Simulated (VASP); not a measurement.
# NO on the (1 1 0) face of CdTe, part 3 of 9

Aim: how strongly NO binds to the (1 1 0) face of CdTe, and how it shifts the vacuum level. The molecule starts over a top site, flat. The start is a cell from a database of measured crystal structures.

VASP 6.6.1, plane waves and PAW; the level of theory is named at each step.

So far. Step 2 (Surface relaxation): The run ended after 30 ionic steps, 1.293 eV below its first step, once the forces on the free atoms met EDIFFG = -0.03. Step 3 (Vacuum level and density of states): The vacuum level lies 5.13 eV above the highest filled level at the upper face; the two faces differ by 0.37 eV, the step that the slab's dipole of 0.118 e·Å makes.

The database entry behind the starting cell differs from later determinations by our own check (an axis about 1.1 % short against later determinations), so it need not match the best structure at ambient conditions.

### 4. The free molecule

This step: PBE with D3(BJ), spin-polarised, with small moments to start from; plane waves and PAW (N, O) (VASP 6.6.1).

System of this step: NO. The cell holds 2 atoms: 1 N and 1 O. Cell: a = 12.000 Å, b = 12.500 Å, c = 13.000 Å, α = 90.0°, β = 90.0°, γ = 90.0°. Vacuum lies along a, b and c.

The adsorption energy needs the molecule on its own, relaxed in a large box with the same cutoff and functional.

Input file INCAR:

```
SYSTEM = NO
PREC = Normal
ENCUT = 400
EDIFF = 1E-05
NELM = 120
ISMEAR = 0
SIGMA = 0.01
LREAL = Auto
ALGO = Fast
GGA = PE
IVDW = 12
NBANDS = 12
ISPIN = 2
MAGMOM = 0.6 0.6
LORBIT = 11
LWAVE = .FALSE.
LCHARG = .FALSE.
NCORE = 4
IBRION = 2
NSW = 40
ISIF = 2
EDIFFG = -0.03
POTIM = 0.4
MAXMIX = 40
ISYM = 0
```

Input file POSCAR:

```
NO
1.0
   12.0000000000      0.0000000000      0.0000000000
    0.0000000000     12.5000000000      0.0000000000
    0.0000000000      0.0000000000     13.0000000000
N O
1 1
Direct
    0.5403279500      0.4744237900      0.5000000000
    0.4596720500      0.5255762100      0.5000000000
```

Input file KPOINTS:

```
Automatic mesh
0
Gamma
1 1 1
0 0 0
```

The projector-augmented-wave data sets are N and O (PBE family, release 64).

Launch:

```console
$ mpirun -np 4 vasp_gam
```

The log of the run:

```text
[banner, memory and clock lines left out]
running    4 mpi-ranks, on    1 nodes
 distrk:  each k-point on    4 cores,    1 groups
 distr:  one band on    4 cores,    1 groups

 POSCAR found type information on POSCAR N O
 POSCAR found :  2 types and       2 ions
|                                                                             |
|               ----> ADVICE to this user running VASP <----                  |
|                                                                             |
|     You have a (more or less) 'small supercell' and for smaller cells       |
|     it is recommended to use the reciprocal-space projection scheme!        |
|     The real-space optimization is not efficient for small cells and it     |
|     is also less accurate ...                                               |
|     Therefore, set LREAL=.FALSE. in the INCAR file.                         |
|                                                                             |

 LDA part: xc-table for (Slater+PW92), standard interpolation
 POSCAR, INCAR and KPOINTS ok, starting setup
 FFT: planning ... GRIDC
 FFT: planning ... GRID_SOFT
 FFT: planning ... GRID
 WAVECAR not read
 entering main loop
       N       E                     dE             d eps       ncg     rms          rms(c)
DAV:   1     0.115996162124E+03    0.11600E+03   -0.20075E+03    64   0.360E+02
DAV:   2     0.333505493707E+02   -0.82646E+02   -0.81364E+02    80   0.806E+01
DAV:   3    -0.783371389768E+01   -0.41184E+02   -0.40976E+02    72   0.771E+01
DAV:   4    -0.123721416382E+02   -0.45384E+01   -0.45342E+01    56   0.287E+01
DAV:   5    -0.124400467517E+02   -0.67905E-01   -0.65804E-01    56   0.318E+00    0.663E+00
RMM:   6    -0.122049438665E+02    0.23510E+00   -0.79320E-01    48   0.676E+00    0.415E+00
RMM:   7    -0.121248360078E+02    0.80108E-01   -0.31970E-01    48   0.411E+00    0.218E+00
RMM:   8    -0.122185610708E+02   -0.93725E-01   -0.13734E-01    48   0.250E+00    0.708E-01
RMM:   9    -0.122690321029E+02   -0.50471E-01   -0.27599E-02    49   0.105E+00    0.440E-01
RMM:  10    -0.122793289220E+02   -0.10297E-01   -0.60815E-03    49   0.552E-01    0.761E-01
RMM:  11    -0.122692945354E+02    0.10034E-01   -0.25745E-03    48   0.412E-01    0.350E-01
RMM:  12    -0.122787145560E+02   -0.94200E-02   -0.28061E-03    48   0.412E-01    0.128E-01
RMM:  13    -0.122848514550E+02   -0.61369E-02   -0.53328E-04    49   0.199E-01    0.604E-02
RMM:  14    -0.122874913803E+02   -0.26399E-02   -0.26229E-04    49   0.117E-01    0.293E-02
RMM:  15    -0.122892960733E+02   -0.18047E-02   -0.19805E-04    48   0.787E-02    0.149E-02
RMM:  16    -0.122896124282E+02   -0.31635E-03   -0.33397E-05    41   0.325E-02    0.156E-02
RMM:  17    -0.122900892521E+02   -0.47682E-03   -0.72879E-05    45   0.407E-02    0.155E-02
RMM:  18    -0.122903364920E+02   -0.24724E-03   -0.61389E-05    45   0.339E-02    0.117E-02
RMM:  19    -0.122904555182E+02   -0.11903E-03   -0.15761E-05    39   0.197E-02    0.113E-02
RMM:  20    -0.122905491697E+02   -0.93651E-04   -0.14591E-05    40   0.186E-02    0.114E-02
RMM:  21    -0.122905967887E+02   -0.47619E-04   -0.41407E-06    37   0.132E-02    0.118E-02
RMM:  22    -0.122906272345E+02   -0.30446E-04   -0.12056E-05    38   0.240E-02    0.106E-02
RMM:  23    -0.122906588830E+02   -0.31649E-04   -0.33927E-06    37   0.140E-02    0.100E-02
RMM:  24    -0.122906621195E+02   -0.32366E-05   -0.38099E-06    37   0.145E-02
   1 F= -.12299880E+02 E0= -.12299880E+02  d E =-.122999E+02  mag=     1.0000
 curvature:   0.00 expect dE= 0.000E+00 dE for cont linesearch  0.000E+00
 trial: gam= 0.00000 g(F)=  0.113E+00 g(S)=  0.000E+00 ort = 0.000E+00 (trialstep = 0.100E+01)
 search vector abs. value=  0.113E+00
 bond charge predicted
       N       E                     dE             d eps       ncg     rms          rms(c)
DAV:   1    -0.120349763565E+02    0.25568E+00   -0.24879E+01    64   0.401E+01    0.205E+00
RMM:   2    -0.115781999849E+02    0.45678E+00   -0.11428E+00    48   0.882E+00    0.375E+00
RMM:   3    -0.118902156493E+02   -0.31202E+00   -0.76421E-01    48   0.668E+00    0.137E+00
RMM:   4    -0.119844963966E+02   -0.94281E-01   -0.53680E-02    49   0.174E+00    0.715E-01
RMM:   5    -0.119990310179E+02   -0.14535E-01   -0.14748E-02    48   0.898E-01    0.227E-01
RMM:   6    -0.120163206058E+02   -0.17290E-01   -0.35807E-03    48   0.406E-01    0.160E-01
RMM:   7    -0.120187425801E+02   -0.24220E-02   -0.93471E-04    48   0.223E-01    0.583E-02
RMM:   8    -0.120203673436E+02   -0.16248E-02   -0.66391E-04    48   0.213E-01    0.114E-01
RMM:   9    -0.120211344022E+02   -0.76706E-03   -0.21509E-04    49   0.105E-01    0.392E-02
RMM:  10    -0.120213911690E+02   -0.25677E-03   -0.53147E-05    45   0.542E-02    0.211E-02
RMM:  11    -0.120215163478E+02   -0.12518E-03   -0.24827E-05    43   0.343E-02    0.845E-03
RMM:  12    -0.120216045690E+02   -0.88221E-04   -0.12484E-05    39   0.258E-02    0.216E-02
RMM:  13    -0.120216825350E+02   -0.77966E-04   -0.12150E-05    38   0.176E-02    0.220E-02
RMM:  14    -0.120217101389E+02   -0.27604E-04   -0.66305E-06    37   0.154E-02    0.199E-02
RMM:  15    -0.120217367691E+02   -0.26630E-04   -0.27818E-06    37   0.101E-02    0.183E-02
RMM:  16    -0.120217484608E+02   -0.11692E-04   -0.11795E-06    35   0.559E-03    0.177E-02
RMM:  17    -0.120217466015E+02    0.18593E-05   -0.17580E-06    37   0.872E-03
   2 F= -.12030958E+02 E0= -.12030958E+02  d E =0.268921E+00  mag=     1.0000
 trial-energy change:    0.268921  1 .order    0.225951   -0.113248    0.565151
 step:   0.1253(harm=  0.1669)  dis= 0.00488  next Energy=   -12.306889 (dE=-0.701E-02)
 bond charge predicted
       N       E                     dE             d eps       ncg     rms          rms(c)
DAV:   1    -0.122972800471E+02   -0.27553E+00   -0.18862E+01    64   0.350E+01    0.189E+00
RMM:   2    -0.122423111788E+02    0.54969E-01   -0.31654E-01    48   0.467E+00    0.493E-01
RMM:   3    -0.122690268437E+02   -0.26716E-01   -0.58877E-02    48   0.205E+00    0.240E-01
RMM:   4    -0.122964807960E+02   -0.27454E-01   -0.95248E-03    49   0.747E-01    0.114E-01
RMM:   5    -0.122969217137E+02   -0.44092E-03   -0.15894E-03    49   0.311E-01    0.889E-02
RMM:   6    -0.122971916441E+02   -0.26993E-03   -0.31073E-04    50   0.124E-01    0.778E-02
RMM:   7    -0.122968314007E+02    0.36024E-03   -0.19803E-04    48   0.113E-01    0.620E-02
RMM:   8    -0.122968930655E+02   -0.61665E-04   -0.16637E-04    48   0.100E-01    0.414E-02
RMM:   9    -0.122972250647E+02   -0.33200E-03   -0.61271E-05    44   0.662E-02    0.310E-02
RMM:  10    -0.122974748550E+02   -0.24979E-03   -0.27695E-05    44   0.405E-02    0.200E-02
RMM:  11    -0.122975078387E+02   -0.32984E-04   -0.13605E-05    39   0.259E-02    0.130E-02
RMM:  12    -0.122975340959E+02   -0.26257E-04   -0.73930E-06    37   0.203E-02    0.897E-03
RMM:  13    -0.122975438386E+02   -0.97427E-05   -0.14643E-06    37   0.101E-02
   3 F= -.12306761E+02 E0= -.12306761E+02  d E =-.688108E-02  mag=     1.0000
 curvature:  -0.08 expect dE=-0.485E-05 dE for cont linesearch -0.484E-05
 trial: gam= 0.00000 g(F)=  0.583E-04 g(S)=  0.000E+00 ort =-0.257E-02 (trialstep = 0.825E+00)
 search vector abs. value=  0.583E-04
 reached required accuracy - stopping structural energy minimisation
```

Wall time 42 s (4 MPI ranks of AMD EPYC 7R43, shared host); peak memory 1.1 GiB; 2.7 min of CPU time.

Parts of OUTCAR (step 4):

```text
 Found      1 irreducible k-points:

   k-points           NKPTS =      1   k-points in BZ     NKDIM =      1   number of bands    NBANDS=     12

   dimension x,y,z NGX =    60 NGY =   64 NGZ =   64
   dimension x,y,z NGXF=   120 NGYF=  128 NGZF=  128

   ENCUT  =  400.0 eV  29.40 Ry    5.42 a.u.  19.57 20.38 21.20*2*pi/ulx,y,z

   NELECT =      11.0000    total number of electrons

 Edisp (eV)   -0.00921

 E-fermi :  -4.5656

 spin component 1
 k-point     1 :       0.0000    0.0000    0.0000
  band No.  band energies     occupation
    ...
      2     -16.9109      1.00000
      3     -12.6805      1.00000
      4     -12.6795      1.00000
      5     -11.6321      1.00000
      6      -4.6346      1.00000
      7      -4.4058      0.00000
      8      -0.2464      0.00000
      9       0.5536      0.00000
     10       0.6570      0.00000
     11       0.6802      0.00000
    ...

 spin component 2
 k-point     1 :       0.0000    0.0000    0.0000
  band No.  band energies     occupation
      1     -30.7694      1.00000
      2     -16.1568      1.00000
      3     -12.4259      1.00000
      4     -11.3770      1.00000
      5     -11.1138      1.00000
      6      -4.0100      0.00000
      7      -2.7608      0.00000
      8      -0.1692      0.00000
      9       0.6278      0.00000
     10       0.7106      0.00000
    ...

 Edisp (eV)   -0.00922

  Total      -1.20163    -1.31581    -1.11387    -0.10751     0.08100     0.05281
  in kB      -0.98729    -1.08111    -0.91519    -0.08834     0.06655     0.04339
  external pressure =       -0.99 kB  Pullay stress =        0.00 kB

  energy-cutoff  :      400.00
  volume of cell :     1950.00
      direct lattice vectors                 reciprocal lattice vectors
    12.000000000  0.000000000  0.000000000     0.083333333  0.000000000  0.000000000
     0.000000000 12.500000000  0.000000000     0.000000000  0.080000000  0.000000000
     0.000000000  0.000000000 13.000000000     0.000000000  0.000000000  0.076923077

 POSITION                                       TOTAL-FORCE (eV/Angst)
 -----------------------------------------------------------------------------------
      6.48882      5.92707      6.50000        -0.023571      0.014100     -0.000700
      5.51118      6.57293      6.50000         0.023571     -0.014100      0.000700
 -----------------------------------------------------------------------------------
    total drift:                               -0.004006     -0.000570      0.000244

  FREE ENERGIE OF THE ION-ELECTRON SYSTEM (eV)
  ---------------------------------------------------
  free  energy   TOTEN  =       -12.3067605898 eV

  energy  without entropy=      -12.3067605898  energy(sigma->0) =      -12.30676059

 total charge
# of ion       s       p       d       tot
------------------------------------------
    1        1.366   2.255   0.000   3.620
    2        1.644   3.447   0.000   5.090
--------------------------------------------------
tot          3.009   5.702   0.000   8.711

 magnetization (x)
# of ion       s       p       d       tot
------------------------------------------
    1        0.010   0.432   0.000   0.442
    2        0.003   0.259   0.000   0.262
--------------------------------------------------
tot          0.012   0.691   0.000   0.703

[... 1 part as in an earlier step ...]

[... 3 further parts left out ...]
```

CONTCAR:

```
NO
   1.00000000000000
    12.0000000000000000    0.0000000000000000    0.0000000000000000
     0.0000000000000000   12.5000000000000000    0.0000000000000000
     0.0000000000000000    0.0000000000000000   13.0000000000000000
  N               O
     1     1
Direct
     0.5407349885587287    0.4741652449147543    0.4999997834523816
     0.4592650114412714    0.5258347550852457    0.5000002165476184
```

Relaxation path:

```tsv
step	energy less that of the first step (eV)	largest force (eV/Å)
1	0.0000	1.2113
2	0.2689	6.0447
3	-0.0069	0.0275
```

Final coordinates:

```cif
data_structure
_symmetry_space_group_name_H-M 'P 1'
_symmetry_Int_Tables_number 1
_cell_length_a 12.0000
_cell_length_b 12.5000
_cell_length_c 13.0000
_cell_angle_alpha 90.000
_cell_angle_beta 90.000
_cell_angle_gamma 90.000
_cell_volume 1950.00
loop_
_atom_site_label
_atom_site_type_symbol
_atom_site_fract_x
_atom_site_fract_y
_atom_site_fract_z
_atom_site_occupancy
N1 N 0.54073 0.47417 0.50000 1
O2 O 0.45927 0.52583 0.50000 1
```

Numbers from this step:

```
electronic cycles                                     : 54
electrons                                             : 11
free energy (TOTEN)                                   : -12.31 eV
moment of the cell, from the last line of the log     : 1 μB
gap between the highest filled and lowest empty level : 0.2288 eV
```

Spin moment in the PAW sphere by atom:

```tsv
atom	spin moment in the PAW sphere (μB)
N1	0.442
O2	0.262
```

The run ended after 3 ionic steps, 0.007 eV below its first step, once the forces on the free atoms met EDIFFG = -0.03.

Energy at zero smearing: -12.30676 eV.

(Part 3 of 9 ends here.)

[Lines on the potential files, build, host, timing and source positions are cut from VASP's logs without a mark.]

[Logs are printed without paths, hosts, clocks, repeated set-up lines and the standing remarks that a program may print on its own settings, such as how far it seeks lower states.]

[Hosts, paths, dates, database ids (printed as entryN), source tags and the programs' standing remarks are cut or masked in the printed files.]

[Runs that stopped without an error message from VASP are left out.]

[In band tables of VASP the shares of atoms and orbitals are scaled to a sum of 1 inside the atoms' spheres.]
